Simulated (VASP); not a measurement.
# Lattice of TiAl2 across functionals and dispersion corrections, part 2 of 3

How close do the usual functionals, with and without dispersion, come to the cell of TiAl2? The start is a cell from a database of measured crystal structures.

VASP 6.6.1, plane waves and PAW; the level of theory is named at each step.

Still holding for the runs below: The k-mesh is coarse for a metal.

So far. Step 2 (Relaxation with LDA): It ends with a largest force of 0.005 eV/Å and a pressure of -0.02 GPa. The volume lies -5.5 % from that of the database's start, which holds the thermal and zero-point expansion of its experiment. LDA is known to overbind. The conventional cell has a = 3.877, b = 11.958 and c = 3.933 Å.

## 3. Relaxation with PBEsol

This step: PBEsol; plane waves and PAW (Ti_sv, Al) (VASP 6.6.1).

PBEsol restores the gradient expansion of exchange and is tuned for the cells of solids.

INCAR

```
SYSTEM = TiAl2
PREC = Accurate
ENCUT = 520
EDIFF = 1E-06
NELM = 100
ISMEAR = -1
SIGMA = 0.05
LREAL = .FALSE.
ALGO = Normal
GGA = PS
NBANDS = 24
LASPH = .TRUE.
LORBIT = 11
LWAVE = .FALSE.
LCHARG = .FALSE.
KPAR = 4
IBRION = 2
NSW = 60
ISIF = 3
EDIFFG = -0.01
```

POSCAR

```
TiAl2
1.0
    1.9795500000     -6.0472000000      0.0000000000
    1.9795500000      6.0472000000      0.0000000000
    0.0000000000      0.0000000000      4.0315000000
Ti Al
2 4
Direct
    0.6490000000      0.3510000000      0.0000000000
    0.3510000000      0.6490000000      0.0000000000
    0.0000000000      0.0000000000      0.0000000000
    0.8240000000      0.1760000000      0.5000000000
    0.1760000000      0.8240000000      0.5000000000
    0.5000000000      0.5000000000      0.5000000000
```

KPOINTS

```
Automatic mesh
0
Gamma
5 5 5
0 0 0
```

Potentials, in the order of the species: Ti_sv and Al (PBE family, release 64).

Launch:

```
$ mpirun -np 4 vasp_std
```

Output:

```text
[banner, memory and clock lines left out]
running    4 mpi-ranks, on    1 nodes
 distrk:  each k-point on    1 cores,    4 groups
 distr:  one band on    1 cores,    1 groups

 POSCAR found type information on POSCAR TiAl
 POSCAR found :  2 types and       6 ions
 [... a notice as in an earlier step ...]

 LDA part: xc-table for (Slater+PW92), standard interpolation
 POSCAR, INCAR and KPOINTS ok, starting setup
 FFT: planning ... GRIDC
 FFT: planning ... GRID_SOFT
 FFT: planning ... GRID
 WAVECAR not read
 entering main loop
       N       E                     dE             d eps       ncg     rms          rms(c)
DAV:   1     0.329107502619E+03    0.32911E+03   -0.16785E+04  1296   0.150E+03
DAV:   2     0.271477806267E+00   -0.32884E+03   -0.32346E+03  1296   0.436E+02
DAV:   3    -0.362430923293E+02   -0.36515E+02   -0.36010E+02  2320   0.120E+02
DAV:   4    -0.394857928330E+02   -0.32427E+01   -0.32290E+01  1864   0.328E+01
DAV:   5    -0.396799107632E+02   -0.19412E+00   -0.19410E+00  1992   0.681E+00    0.155E+01
DAV:   6    -0.365116101898E+02    0.31683E+01   -0.48201E+01  1816   0.471E+01    0.695E+00
DAV:   7    -0.356277212539E+02    0.88389E+00   -0.11630E+01  1656   0.229E+01    0.357E+00
DAV:   8    -0.355419253280E+02    0.85796E-01   -0.12434E+00  1728   0.822E+00    0.124E+00
DAV:   9    -0.355210702208E+02    0.20855E-01   -0.24840E-01  1720   0.390E+00    0.410E-01
DAV:  10    -0.355216545894E+02   -0.58437E-03   -0.67291E-03  1656   0.656E-01    0.223E-01
DAV:  11    -0.355213257539E+02    0.32884E-03   -0.83338E-03  1984   0.573E-01    0.114E-01
DAV:  12    -0.355212543987E+02    0.71355E-04   -0.14086E-03  1752   0.269E-01    0.209E-02
DAV:  13    -0.355212435356E+02    0.10863E-04   -0.74471E-05  1704   0.770E-02    0.124E-02
DAV:  14    -0.355212437811E+02   -0.24550E-06   -0.37819E-06  1624   0.171E-02
   1 F= -.35521244E+02 E0= -.35509157E+02  d E =-.355212E+02
 curvature:   0.00 expect dE= 0.000E+00 dE for cont linesearch  0.000E+00
 trial: gam= 0.00000 g(F)=  0.790E-01 g(S)=  0.772E-01 ort = 0.000E+00 (trialstep = 0.100E+01)
 search vector abs. value=  0.156E+00
 bond charge predicted
       N       E                     dE             d eps       ncg     rms          rms(c)
DAV:   1    -0.360129473196E+02   -0.49170E+00   -0.28301E+01  1528   0.888E+01    0.635E+00
DAV:   2    -0.357377754321E+02    0.27517E+00   -0.82316E+00  1704   0.242E+01    0.230E+00
DAV:   3    -0.356114057144E+02    0.12637E+00   -0.12177E+00  1840   0.773E+00    0.117E+00
DAV:   4    -0.356012933914E+02    0.10112E-01   -0.21116E-01  2000   0.341E+00    0.583E-01
DAV:   5    -0.356053814074E+02   -0.40880E-02   -0.24504E-02  1848   0.134E+00    0.243E-01
DAV:   6    -0.356092507114E+02   -0.38693E-02   -0.37897E-03  2256   0.347E-01    0.189E-01
DAV:   7    -0.356117873427E+02   -0.25366E-02   -0.53152E-03  1824   0.373E-01    0.291E-02
DAV:   8    -0.356119315183E+02   -0.14418E-03   -0.13456E-03  1864   0.185E-01    0.440E-02
DAV:   9    -0.356119587877E+02   -0.27269E-04   -0.13267E-04  1704   0.873E-02    0.809E-03
DAV:  10    -0.356119583427E+02    0.44501E-06   -0.85356E-06  1544   0.241E-02
   2 F= -.35611958E+02 E0= -.35600412E+02  d E =-.907146E-01
[...]
3 F= -.35613308E+02 E0= -.35601675E+02  d E =-.920643E-01
[...]
4 F= -.35637100E+02 E0= -.35624501E+02  d E =-.237922E-01
[...]
5 F= -.35637124E+02 E0= -.35624497E+02  d E =-.238157E-01
[...]
6 F= -.35640350E+02 E0= -.35627696E+02  d E =-.322663E-02
[...]
7 F= -.35641335E+02 E0= -.35628650E+02  d E =-.421087E-02
 curvature:  -1.10 expect dE=-0.183E-03 dE for cont linesearch -0.127E-08
 trial: gam= 0.04307 g(F)=  0.367E-04 g(S)=  0.130E-03 ort = 0.230E-05 (trialstep = 0.122E+01)
 search vector abs. value=  0.176E-03
 bond charge predicted
       N       E                     dE             d eps       ncg     rms          rms(c)
DAV:   1    -0.356419434907E+02   -0.60877E-03   -0.17037E-02  1576   0.153E+00    0.177E-01
DAV:   2    -0.356416022539E+02    0.34124E-03   -0.50263E-03  1728   0.599E-01    0.780E-02
DAV:   3    -0.356414599834E+02    0.14227E-03   -0.95294E-04  1688   0.195E-01    0.447E-02
DAV:   4    -0.356414296262E+02    0.30357E-04   -0.18170E-04  2200   0.111E-01    0.162E-02
DAV:   5    -0.356414318148E+02   -0.21886E-05   -0.14662E-05  1504   0.322E-02    0.118E-02
DAV:   6    -0.356414355473E+02   -0.37325E-05   -0.46842E-06  1720   0.164E-02    0.131E-03
DAV:   7    -0.356414358279E+02   -0.28058E-06   -0.93682E-07   808   0.476E-03
   8 F= -.35641436E+02 E0= -.35628717E+02  d E =-.101150E-03
 trial-energy change:   -0.000101  1 .order   -0.000106   -0.000204   -0.000008
 step:   1.2798(harm=  1.2707)  dis= 0.00153  next Energy=   -35.641436 (dE=-0.101E-03)
 reached required accuracy - stopping structural energy minimisation
```

Wall time 2.3 min (4 MPI ranks of AMD EPYC 7R43, shared host); peak memory 1 GiB; 9.3 min of CPU time.

Parts of OUTCAR (step 3):

```text
The static configuration has the point symmetry D_2h.

 Found     27 irreducible k-points:

   NELECT =      36.0000    total number of electrons

 E-fermi :   8.6487

 k-point     1 :       0.0000    0.0000    0.0000
  band No.  band energies     occupation
    ...
     14       6.8954      2.00000
     15       7.0143      2.00000
     16       7.9345      2.00000
     17       8.0929      1.99997
     18       8.1503      1.99991
     19       9.0076      0.00153
     20       9.2100      0.00003
     21       9.4920      0.00000
     22       9.6478      0.00000
     23       9.6937      0.00000
    ...

 k-point     2 :       0.2000    0.0000    0.0000
  band No.  band energies     occupation
    ...
     14       6.9795      2.00000
     15       7.0137      2.00000
     16       7.6262      2.00000
     17       8.0338      1.99999
     18       8.2756      1.99885
     19       9.0140      0.00134
     20       9.5330      0.00000
     21       9.7269      0.00000
     22      10.2640      0.00000
     23      10.3653      0.00000
    ...

  Total        0.0283877      0.0567313      0.0276190     -0.0000000      0.0000000      0.0000000
  in kB        0.4867126      0.9726681      0.4735328     -0.0000000      0.0000000      0.0000000
  external PRESSURE =       0.6443045 kB  Pullay stress =       0.0000000 kB

  energy-cutoff  :      520.00
  volume of cell :       93.45
      direct lattice vectors                 reciprocal lattice vectors
     1.954023609 -6.023573921  0.000000000     0.255882272 -0.083007199  0.000000000
     1.954023609  6.023573921  0.000000000     0.255882272  0.083007199  0.000000000
     0.000000000  0.000000000  3.969671641     0.000000000  0.000000000  0.251910004

 POSITION                                       TOTAL-FORCE (eV/Angst)
 -----------------------------------------------------------------------------------
      1.95402     -1.88463      0.00000         0.000000     -0.000447      0.000000
      1.95402      1.88463      3.96967         0.000000      0.000447      0.000000
      0.00000      0.00000      0.00000         0.000000      0.000000      0.000000
      1.95402     -3.93803      1.98484         0.000000     -0.007438     -0.000000
      1.95402      3.93803      1.98484         0.000000      0.007438      0.000000
      1.95402      0.00000      1.98484        -0.000000     -0.000000      0.000000
 -----------------------------------------------------------------------------------
    total drift:                               -0.000000     -0.000000     -0.000000

  FREE ENERGIE OF THE ION-ELECTRON SYSTEM (eV)
  ---------------------------------------------------
  free  energy   TOTEN  =       -35.6414358279 eV

  energy  without entropy=      -35.6159977702  energy(sigma->0) =      -35.62871680

 total charge
# of ion       s       p       d       tot
------------------------------------------
    1        2.182   6.119   2.016  10.316
    2        2.182   6.119   2.016  10.316
    3        0.423   0.410   0.000   0.833
    4        0.410   0.414   0.000   0.824
    5        0.410   0.414   0.000   0.824
    6        0.419   0.414   0.000   0.833
--------------------------------------------------
tot          6.027  13.889   4.032  23.947

[... 8 parts as in an earlier step ...]

[... 5 further parts left out ...]
```

The PAW data sets were made with PBE, which is usual practice but a small mismatch for other functionals.

Relaxation path:

| step | energy less that of the first step (eV) | largest force (eV/Å) | pressure (GPa) | volume (Å³) |
| --- | --- | --- | --- | --- |
| 1 | 0.0000 | 0.8891 | -2.65 | 96.52 |
| 2 | -0.0907 | 0.4849 | 1.19 | 92.84 |
| 3 | -0.0921 | 0.4229 | 1.76 | 92.35 |
| 4 | -0.1159 | 0.1074 | -0.10 | 93.63 |
| 5 | -0.1159 | 0.1049 | -0.13 | 93.67 |
| 6 | -0.1191 | 0.0606 | -0.11 | 93.60 |
| 7 | -0.1201 | 0.0194 | -0.05 | 93.53 |
| 8 | -0.1202 | 0.0074 | 0.06 | 93.45 |

| conventional cell, symmetrised | before | after | change |
| --- | --- | --- | --- |
| a (Å) | 3.959 | 3.908 | -1.3 % |
| b (Å) | 12.094 | 12.047 | -0.4 % |
| c (Å) | 4.032 | 3.970 | -1.5 % |
| volume (Å³/atom) | 16.09 | 15.57 | -3.2 % |

The atoms that moved most (Å, as changes of fractional coordinates times the final cell):

| atom | dx | dy | dz | length |
| --- | --- | --- | --- | --- |
| Ti1 | 0.000 | -0.090 | 0.000 | 0.090 |
| Ti2 | 0.000 | 0.090 | 0.000 | 0.090 |
| Al4 | 0.000 | -0.035 | 0.000 | 0.035 |
| Al5 | 0.000 | 0.035 | 0.000 | 0.035 |

The relaxed structure:

```xyz
6
Lattice="1.9540 -6.0236 0.0000 1.9540 6.0236 0.0000 0.0000 0.0000 3.9697" Properties=species:S:1:pos:R:3 pbc="T T T"
Ti    1.9540   -1.8846    0.0000
Ti    1.9540    1.8846    0.0000
Al    0.0000    0.0000    0.0000
Al    1.9540   -3.9380    1.9848
Al    1.9540    3.9380    1.9848
Al    1.9540    0.0000    1.9848
```

Numbers from this step:

```yaml
free_energy_toten: -35.64 eV
energy_at_zero_smearing: -35.63 eV
fermi_energy: 8.649 eV
pressure: 0.06443 GPa
scf_cycles_over_all_ionic_steps: 67
```

It ends at 15.57 Å³/atom, -3.2 % from the start, with 0.06 GPa left. The conventional cell has a = 3.908, b = 12.047 and c = 3.970 Å.

## 4. Relaxation with r2SCAN

This step: r2SCAN; plane waves and PAW (Ti_sv, Al) (VASP 6.6.1).

r2SCAN adds the kinetic-energy density, costs more than a GGA and is run with LASPH.

INCAR, as its differences from that of step 3:

```diff
@@ -9,5 +9,5 @@
 ALGO = Normal
-GGA = PS
+METAGGA = R2SCAN
+LASPH = .TRUE.
 NBANDS = 24
-LASPH = .TRUE.
 LORBIT = 11
```

POSCAR is that of step 3.

KPOINTS is that of step 3.

Launch:

```
$ mpirun -np 4 vasp_std
```

Output:

```text
[banner, memory and clock lines left out]
running    4 mpi-ranks, on    1 nodes
[...]
[... a notice as in an earlier step ...]

 LDA part: xc-table for (None), standard interpolation
 POSCAR, INCAR and KPOINTS ok, starting setup
[...]
entering main loop
       N       E                     dE             d eps       ncg     rms          rms(c)
DAV:   1     0.321564397797E+03    0.32156E+03   -0.17398E+04  1296   0.155E+03
DAV:   2    -0.221266779162E+02   -0.34369E+03   -0.33809E+03  1296   0.453E+02
DAV:   3    -0.614615875214E+02   -0.39335E+02   -0.38775E+02  2368   0.125E+02
DAV:   4    -0.652855388244E+02   -0.38240E+01   -0.38023E+01  1848   0.361E+01
[...]
DAV:  14    -0.555686255875E+02   -0.19701E-05   -0.34649E-06  1424   0.131E-02    0.308E-03
DAV:  15    -0.555686269754E+02   -0.13879E-05   -0.30565E-06  1256   0.105E-02    0.135E-03
DAV:  16    -0.555686271645E+02   -0.18909E-06   -0.22604E-07   904   0.346E-03
   1 F= -.55568627E+02 E0= -.55558453E+02  d E =-.555686E+02
[... from here on, the cycles between the ionic steps are left out ...]
   2 F= -.55661038E+02 E0= -.55650376E+02  d E =-.924107E-01
   3 F= -.55666924E+02 E0= -.55655946E+02  d E =-.982964E-01
   4 F= -.55682834E+02 E0= -.55671646E+02  d E =-.159108E-01
   5 F= -.55683130E+02 E0= -.55671950E+02  d E =-.162062E-01
   6 F= -.55687003E+02 E0= -.55675941E+02  d E =-.387336E-02
   7 F= -.55687433E+02 E0= -.55676401E+02  d E =-.430349E-02
   8 F= -.55687436E+02 E0= -.55676406E+02  d E =-.430586E-02
   9 F= -.55687626E+02 E0= -.55676519E+02  d E =-.190245E-03
 trial-energy change:   -0.000190  1 .order   -0.000193   -0.000308   -0.000078
 step:   1.5175(harm=  1.5175)  dis= 0.00262  next Energy=   -55.687642 (dE=-0.206E-03)
 reached required accuracy - stopping structural energy minimisation
```

It took 11 min on 4 MPI ranks; peak memory 1.1 GiB.

OUTCAR, selected parts (step 4):

```text
  Total       -0.0268991      0.0201183     -0.0132179      0.0000000      0.0000000      0.0000000
  in kB       -0.4568570      0.3416905     -0.2244933      0.0000000      0.0000000      0.0000000
  external PRESSURE =      -0.1132199 kB  Pullay stress =       0.0000000 kB

 POSITION                                       TOTAL-FORCE (eV/Angst)
 -----------------------------------------------------------------------------------
      1.96007     -1.88982      0.00000        -0.000000      0.007512     -0.000000
      1.96007      1.88982      3.99017        -0.000000     -0.007512      0.000000
      0.00000     -0.00000      0.00000        -0.000000      0.000000     -0.000000
      1.96007     -3.94658      1.99509        -0.000000     -0.008822     -0.000000
      1.96007      3.94658      1.99509        -0.000000      0.008822     -0.000000
      1.96007      0.00000      1.99509         0.000000      0.000000     -0.000000
 -----------------------------------------------------------------------------------
    total drift:                                0.000000      0.000000     -0.000000

  FREE ENERGIE OF THE ION-ELECTRON SYSTEM (eV)
  ---------------------------------------------------
  free  energy   TOTEN  =       -55.6876257863 eV

  energy  without entropy=      -55.6654125128  energy(sigma->0) =      -55.67651915

[... 2 parts as in an earlier step ...]

[... 2 further parts left out ...]
[key lines of the parts left out:]
E-fermi :   8.6557
```

Relaxation path:

| step | energy less that of the first step (eV) | largest force (eV/Å) | pressure (GPa) | volume (Å³) |
| --- | --- | --- | --- | --- |
| 1 | 0.0000 | 1.0111 | -1.80 | 96.52 |
| 2 | -0.0924 | 0.4566 | 0.73 | 94.01 |
| 3 | -0.0983 | 0.2703 | 1.63 | 93.22 |
| 4 | -0.1142 | 0.1025 | -0.66 | 94.89 |
| 5 | -0.1145 | 0.1150 | -0.41 | 94.69 |
| 6 | -0.1184 | 0.0570 | -0.10 | 94.41 |
| 7 | -0.1188 | 0.0315 | 0.03 | 94.30 |
| 8 | -0.1188 | 0.0296 | 0.04 | 94.29 |
| 9 | -0.1190 | 0.0088 | -0.01 | 94.33 |

| conventional cell, symmetrised | before | after | change |
| --- | --- | --- | --- |
| a (Å) | 3.959 | 3.920 | -1.0 % |
| b (Å) | 12.094 | 12.062 | -0.3 % |
| c (Å) | 4.032 | 3.990 | -1.0 % |
| volume (Å³/atom) | 16.09 | 15.72 | -2.3 % |

The atoms that moved most (Å, as changes of fractional coordinates times the final cell):

| atom | dx | dy | dz | length |
| --- | --- | --- | --- | --- |
| Ti1 | 0.000 | -0.093 | 0.000 | 0.093 |
| Ti2 | 0.000 | 0.093 | 0.000 | 0.093 |
| Al4 | 0.000 | -0.039 | 0.000 | 0.039 |
| Al5 | 0.000 | 0.039 | 0.000 | 0.039 |

Final coordinates:

```cif
data_structure
_symmetry_space_group_name_H-M 'P 1'
_symmetry_Int_Tables_number 1
_cell_length_a 6.3413
_cell_length_b 6.3413
_cell_length_c 3.9902
_cell_angle_alpha 90.000
_cell_angle_beta 90.000
_cell_angle_gamma 143.991
_cell_volume 94.33
loop_
_atom_site_label
_atom_site_type_symbol
_atom_site_fract_x
_atom_site_fract_y
_atom_site_fract_z
_atom_site_occupancy
Ti1 Ti 0.65668 0.34332 0.00000 1
Ti2 Ti 0.34332 0.65668 0.00000 1
Al3 Al 0.00000 0.00000 0.00000 1
Al4 Al 0.82720 0.17280 0.50000 1
Al5 Al 0.17280 0.82720 0.50000 1
Al6 Al 0.50000 0.50000 0.50000 1
```

It ends at 15.72 Å³/atom, -2.3 % from the start, with -0.01 GPa left. The conventional cell has a = 3.920, b = 12.062 and c = 3.990 Å.

(Continued in part 3 of 3.)

[Lines on the potential files, build, host, timing and source positions are cut from VASP's logs without a mark.]

[Logs are printed without paths, hosts, clocks, repeated set-up lines and the standing remarks that a program may print on its own settings, such as how far it seeks lower states.]

[Hosts, paths, dates, database ids (printed as entryN), source tags and the programs' standing remarks are cut or masked in the printed files.]

[A measured line is paired with the nearest computed mode of its activity, which favours agreement.]

[In band tables of VASP the shares of atoms and orbitals are scaled to a sum of 1 inside the atoms' spheres.]
